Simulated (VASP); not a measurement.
# FeO (Fm-3m) in VASP: further runs

The runs below take FeO through single point, relaxation of cell and atoms, with r2SCAN.

Everything below comes from runs of VASP 6.6.1. Logs are shortened: lines on timing, memory, paths and dates and some standing lists are left out, and cuts for length are marked.

## 1. The cell of the first run

The structure is cubic, space group Fm-3m (No. 225). The conventional cell has a = 4.264 Å, b = 4.264 Å, c = 4.264 Å, α = 90.00°, β = 90.00°, γ = 90.00°. Fe (site symmetry m-3m) has 6 O at 2.13 Å within 2.8 Å. Within 2.8 Å of O (site symmetry m-3m) lie 6 Fe at 2.13 Å.

## 2. Single point, r2SCAN, collinear spin, ferromagnetic start

POSCAR

```
FeO
1.0
    0.0000000000      2.1319822910      2.1319822910
    2.1319822910      0.0000000000      2.1319822910
    2.1319822910      2.1319822910      0.0000000000
Fe O
1 1
Direct
    0.0000000000      0.0000000000      0.0000000000
    0.5000000000      0.5000000000      0.5000000000
```

INCAR.step1

```
ALGO = Normal
EDIFF = 1E-4
ENCUT = 520
GGA = PE
ISMEAR = 0
ISPIN = 2
LASPH = True
LCHARG = False
LMAXMIX = 4
LREAL = False
LWAVE = True
MAGMOM = 4 0
NBANDS = 18
NELM = 150
PREC = Accurate
SIGMA = 0.02
```

INCAR.step2

```
ALGO = Normal
EDIFF = 1E-6
ENCUT = 520
ISIF = 2
ISMEAR = 0
ISPIN = 2
ISTART = 1
LASPH = True
LCHARG = False
LMAXMIX = 4
LMIXTAU = True
LORBIT = 11
LREAL = False
LWAVE = False
MAGMOM = 4 0
METAGGA = R2SCAN
NBANDS = 18
NELM = 150
PREC = Accurate
SIGMA = 0.02
```

KPOINTS

```
k-points
0
Gamma
  10 10 10
```

Potentials or basis: VASP PAW PBE potentials, release 64 (Fe, O).

Run with:

```sh
$ cat potpaw_PBE.64/Fe/POTCAR potpaw_PBE.64/O/POTCAR > POTCAR
$ cp INCAR.step1 INCAR
$ mpirun -np 1 vasp_std > vasp.out
$ cp INCAR.step2 INCAR
$ mpirun -np 1 vasp_std > vasp.out
```

OUTCAR:

```text
EDIFF = 1E-6
   ENCUT = 520
   ISIF = 2
   ISMEAR = 0
   ISPIN = 2
   ISTART = 1
   LASPH = True
   LORBIT = 11
   LREAL = False
   METAGGA = R2SCAN
   NELM = 150
   PREC = Accurate

 ion  position               nearest neighbor table
   1  0.000  0.000  0.000-   2 2.13   2 2.13   2 2.13   2 2.13   2 2.13   2 2.13
   2  0.500  0.500  0.500-   1 2.13   1 2.13   1 2.13   1 2.13   1 2.13   1 2.13

  LATTYP: Found a face centered cubic cell.
 ALAT       =     4.2639645820

  Lattice vectors:

 A1 = (   0.0000000000,   2.1319822910,   2.1319822910)
 A2 = (   2.1319822910,   0.0000000000,   2.1319822910)
 A3 = (   2.1319822910,   2.1319822910,   0.0000000000)

Analysis of symmetry for initial positions (statically):
=====================================================================
 Subroutine PRICEL returns:
 Original cell was already a primitive cell.

 Routine SETGRP: Setting up the symmetry group for a
 face centered cubic supercell.

 Subroutine GETGRP returns: Found 48 space group operations
 (whereof 48 operations were pure point group operations)
 out of a pool of 48 trial point group operations.

The static configuration has the point symmetry O_h .

Analysis of symmetry for dynamics (positions and initial velocities):
=====================================================================
 Subroutine PRICEL returns:
 Original cell was already a primitive cell.

 Routine SETGRP: Setting up the symmetry group for a
 face centered cubic supercell.

 Subroutine GETGRP returns: Found 48 space group operations
 (whereof 48 operations were pure point group operations)
 out of a pool of 48 trial point group operations.

The dynamic configuration has the point symmetry O_h .

Analysis of structural, dynamic, and magnetic symmetry:
=====================================================================
 Subroutine PRICEL returns:
 Original cell was already a primitive cell.

 Routine SETGRP: Setting up the symmetry group for a
 face centered cubic supercell.

 Subroutine GETGRP returns: Found 48 space group operations
 (whereof 48 operations were pure point group operations)
 out of a pool of 48 trial point group operations.

The overall configuration has the point symmetry O_h .

 Subroutine INISYM returns: Found 48 space group operations
 (whereof 48 operations are pure point group operations),
 and found     1 'primitive' translations

[... 116 lines left out ...]
  Fermi-wavevector in a.u.,A,eV,Ry     =   1.468894  2.775808 29.356622  2.157651
  Thomas-Fermi vector in A             =   2.584337
   LORBIT       =     11    0 simple, 1 ext, 2 COOP (PROOUT), +10 PAW based schemes
   METAGGA = R2SCAN    functional components
   LHFCALC =     F    Hartree Fock is set to
   AEXX    =    0.0000 exact exchange contribution
   IVDW    =     0    specifies the selected vdW correction
   LEPSILON=     F    determine dielectric tensor
   LRPA    =     F    only Hartree local field effects (RPA)
 spin polarized calculation
 Gauss-broadening in eV      SIGMA  =   0.02
  energy-cutoff  :      520.00
  volume of cell :       19.38
 maximum number of plane-waves:       544
 NGX is ok and might be reduce to    24
   NGX = 11   NGY = 11   NGZ = 11

 number of electron      13.9999997 magnetization       3.9999997

 Free energy of the ion-electron system (eV)
  ---------------------------------------------------
  ext. energy  EPLUGINS =         0.00000000
  ---------------------------------------------------
  free energy    TOTEN  =       -22.82334850 eV

  energy without entropy =      -22.82290904  energy(sigma->0) =      -22.82312877

 E-fermi :   6.9397     XC(G=0): -12.9746

 val. band max:        6.9385392324   @ k =   0.3000   0.0000   0.0000
 cond. band min:       6.9409980176   @ k =  -0.2000   0.2000   0.0000
 fundamental gap:      0.0024587852
 Fermi energy:         6.9396568666

 spin component 1

 k-point     1 :       0.0000    0.0000    0.0000
  band No.  band energies     occupation
      1     -15.6767      1.00000
      2       2.0066      1.00000
      3       2.0066      1.00000
      4       2.0066      1.00000
      5       2.1118      1.00000
      6       2.1118      1.00000
[... 493 lines left out ...]
     17      36.2241      0.00000
     18      37.3214      0.00000

 [... further k-points ...]

 spin component 2

 k-point     1 :       0.0000    0.0000    0.0000
  band No.  band energies     occupation
      1     -15.1253      1.00000
      2       2.9714      1.00000
      3       2.9714      1.00000
      4       2.9714      1.00000
      5       6.1215      1.00000
      6       6.1217      1.00000
[... 493 lines left out ...]
     17      37.2236      0.00000
     18      38.0670      0.00000

 [... further k-points ...]

------------------------ aborting loop because EDIFF is reached ----------------------------------------

  FORCE on cell =-STRESS in cart. coord.  units (eV):
  Direction    XX          YY          ZZ          XY          YZ          ZX
  --------------------------------------------------------------------------------------
  -------------------------------------------------------------------------------------
  Total        0.0600916      0.0600916      0.0600916      0.0000000      0.0000000      0.0000000
  in kB        4.9675658      4.9675658      4.9675658      0.0000000      0.0000000      0.0000000
  external PRESSURE =       4.9675658 kB  Pullay stress =       0.0000000 kB

 VOLUME and BASIS-vectors are now :
 -----------------------------------------------------------------------------
  energy-cutoff  :      520.00
  volume of cell :       19.38
      direct lattice vectors                 reciprocal lattice vectors
     0.000000000  2.131982291  2.131982291    -0.234523524  0.234523524  0.234523524
     2.131982291  0.000000000  2.131982291     0.234523524 -0.234523524  0.234523524
     2.131982291  2.131982291  0.000000000     0.234523524  0.234523524 -0.234523524

 POSITION                                       TOTAL-FORCE (eV/Angst)
 -----------------------------------------------------------------------------------
      0.00000      0.00000      0.00000         0.000000     -0.000000     -0.000000
      2.13198      2.13198      2.13198        -0.000000      0.000000      0.000000
 -----------------------------------------------------------------------------------
    total drift:                                0.000000     -0.000000      0.000000

  FREE ENERGIE OF THE ION-ELECTRON SYSTEM (eV)
  ---------------------------------------------------
  free  energy   TOTEN  =       -22.8233484954 eV

  energy  without entropy=      -22.8229090374  energy(sigma->0) =      -22.82312877

 total charge

# of ion       s       p       d       tot
------------------------------------------
    1        0.289   0.383   6.088   6.760
    2        1.558   3.497   0.000   5.055
--------------------------------------------------
tot          1.847   3.881   6.088  11.815

 magnetization (x)

# of ion       s       p       d       tot
------------------------------------------
    1        0.028   0.018   3.632   3.678
    2        0.031   0.255   0.000   0.286
--------------------------------------------------
tot          0.060   0.273   3.632   3.964
```

OSZICAR.step1:

```text
N       E                     dE             d eps       ncg     rms          rms(c)
DAV:   1     0.673253181260E+02    0.67325E+02   -0.72215E+03  3672   0.962E+02
DAV:   2    -0.132863714409E+02   -0.80612E+02   -0.67947E+02  3456   0.205E+02
DAV:   3    -0.176264775830E+02   -0.43401E+01   -0.42832E+01  4040   0.510E+01
DAV:   4    -0.176560371283E+02   -0.29560E-01   -0.29547E-01  4022   0.401E+00
DAV:   5    -0.176562348849E+02   -0.19776E-03   -0.19775E-03  4080   0.343E-01    0.163E+01
DAV:   6    -0.155074596227E+02    0.21488E+01   -0.14581E+01  4492   0.544E+01    0.187E+01
DAV:   7    -0.149416887204E+02    0.56577E+00   -0.27026E+00  4382   0.318E+01    0.966E+00
DAV:   8    -0.149372631805E+02    0.44255E-02   -0.15215E-01  4226   0.436E+00    0.558E+00
DAV:   9    -0.149178935567E+02    0.19370E-01   -0.64082E-02  5268   0.400E+00    0.125E+00
DAV:  10    -0.149184917637E+02   -0.59821E-03   -0.17098E-02  4486   0.277E+00    0.245E-01
DAV:  11    -0.149188784568E+02   -0.38669E-03   -0.24972E-03  4444   0.476E-01    0.707E-02
DAV:  12    -0.149188998049E+02   -0.21348E-04   -0.47294E-05  2298   0.571E-02
   1 F= -.14918900E+02 E0= -.14918714E+02  d E =-.371971E-03  mag=     4.0008
```

Run time: 65 s. Hardware: 1 thread of Intel Xeon Platinum 8488C (Sapphire Rapids), shared host; peak memory 0.17 GiB.

What came out:

```yaml
Free_energy: -22.8233 eV
Pressure: 0.5 GPa
Band_gap_on_the_k_mesh: zero (filled and empty bands overlap)
Net_moment: 4.00 μB per cell
Site_moments: Fe +3.68; O +0.29 μB
Valence_electrons_inside_the_program's_atomic_spheres: Fe 6.76; O 5.05
```

Caveat: the PAW data sets were made with another functional, which shifts forces and pressure a little; a cell with one magnetic atom can't hold antiferromagnetic order, which such compounds often take; semilocal functionals often make such compounds metallic where correlation or magnetic order opens a gap, which also shifts bond lengths. With open d or f shells a metallic result of r2SCAN can be an artefact of self-interaction; +U or a hybrid may open a gap.

## 3. Relaxation of cell and atoms, r2SCAN, collinear spin, ferromagnetic start

This run uses another cell than the first one, of 9.94 Å³/atom.

POSCAR

```
FeO
1.0
    0.0000000000      2.1500000000      2.1500000000
    2.1500000000      0.0000000000      2.1500000000
    2.1500000000      2.1500000000      0.0000000000
Fe O
1 1
Direct
    0.0000000000      0.0000000000      0.0000000000
    0.5000000000      0.5000000000      0.5000000000
```

INCAR.step1

```
SYSTEM = FeO
ALGO = Normal
EDIFF = 1E-4
ENCUT = 600
GGA = PE
ISMEAR = 0
ISPIN = 2
LASPH = .TRUE.
LCHARG = .FALSE.
LMAXMIX = 4
LREAL = .FALSE.
LWAVE = .TRUE.
MAGMOM = 4 0
NELM = 150
PREC = Accurate
SIGMA = 0.02
```

INCAR.step2

```
SYSTEM = FeO
ALGO = Normal
EDIFF = 1E-6
EDIFFG = -0.005
ENCUT = 600
IBRION = 2
ISIF = 3
ISMEAR = 0
ISPIN = 2
ISTART = 1
LASPH = .TRUE.
LCHARG = .FALSE.
LMAXMIX = 4
LMIXTAU = .TRUE.
LORBIT = 11
LREAL = .FALSE.
LWAVE = .FALSE.
MAGMOM = 4 0
METAGGA = R2SCAN
NELM = 150
NSW = 80
PREC = Accurate
SIGMA = 0.02
```

KPOINTS

```
k-points
0
G
  10 10 10
  0 0 0
```

Potentials or basis: VASP PAW PBE potentials, release 64 (Fe, O).

Run with:

```sh
$ cat potpaw_PBE.64/Fe/POTCAR potpaw_PBE.64/O/POTCAR > POTCAR
$ cp INCAR.step1 INCAR
$ mpirun -np 1 vasp_std > vasp.out
$ cp INCAR.step2 INCAR
$ mpirun -np 1 vasp_std > vasp.out
```

Wall time 2.1 min (1 thread of Intel Xeon Platinum 8488C (Sapphire Rapids), shared host); peak memory 0.18 GiB.

Results (log left out):

```
Free energy                                           : -22.8282 eV
Relaxed volume                                        : 9.69 Å³/atom
Relaxed cell                                          : a = 3.015 Å, b = 3.015 Å, c = 3.015 Å, α = 60.00°, β = 60.00°, γ = 60.00°
Space group after relaxing (to 0.1 Å)                 : Fm-3m (No. 225)
Energy gained by relaxing                             : 3.9 meV/atom
Ionic steps                                           : 3
Pressure after relaxing                               : 0.0 GPa
Band gap on the k mesh                                : zero (filled and empty bands overlap)
Net moment                                            : 4.00 μB per cell
Site moments                                          : Fe +3.68; O +0.29 μB
Valence electrons inside the program's atomic spheres : Fe 6.76; O 5.05
```

The path:
```
step  energy change (eV)  largest force (eV/Å)  pressure (GPa)  volume (Å³)
   1              0.0000                0.0000           -4.89        19.88
   2             -0.0029                0.0000            4.27        19.02
   3             -0.0078                0.0000            0.02        19.39
```

Final structure:
```
Fe O
1.0
     0.00000    2.13218    2.13218
     2.13218    0.00000    2.13218
     2.13218    2.13218    0.00000
Fe O
1 1
Direct
  0.00000 0.00000 0.00000
  0.50000 0.50000 0.50000
```

Levels at points of the mesh, in eV from the Fermi level:
Spin up:
```
           k point  band 5  band 6  band 7  band 8  band 9  band 10  band 11  band 12  band 13
(0.00, 0.00, 0.00)   -4.83   -4.83   -4.66   -4.66   -4.66     0.14    15.80    17.36    17.36
(0.50, 0.00, 0.00)   -4.13   -4.13   -3.47   -1.16   -1.16     4.19     8.90    12.98    12.98
(0.50, 0.50, 0.00)   -5.82   -4.45   -3.90   -3.85   -3.85     5.52     9.16    10.80    15.49
```
Spin down:
```
           k point  band 1  band 2  band 3  band 4  band 5  band 6  band 7  band 8  band 9  band 10
(0.00, 0.00, 0.00)  -22.07   -3.97   -3.97   -3.97   -0.82   -0.82   -0.82    0.55    0.55     1.24
(0.50, 0.00, 0.00)  -20.81   -8.93   -5.90   -5.90    0.43    0.43    0.63    3.29    3.29     4.82
(0.50, 0.50, 0.00)  -20.81   -7.81   -5.23   -5.23   -2.32    0.79    0.79    1.16    1.64     7.26
```

Caveat: the PAW data sets were made with another functional, which shifts forces and pressure a little; a cell with one magnetic atom can't hold antiferromagnetic order, which such compounds often take; semilocal functionals often make such compounds metallic where correlation or magnetic order opens a gap, which also shifts bond lengths.
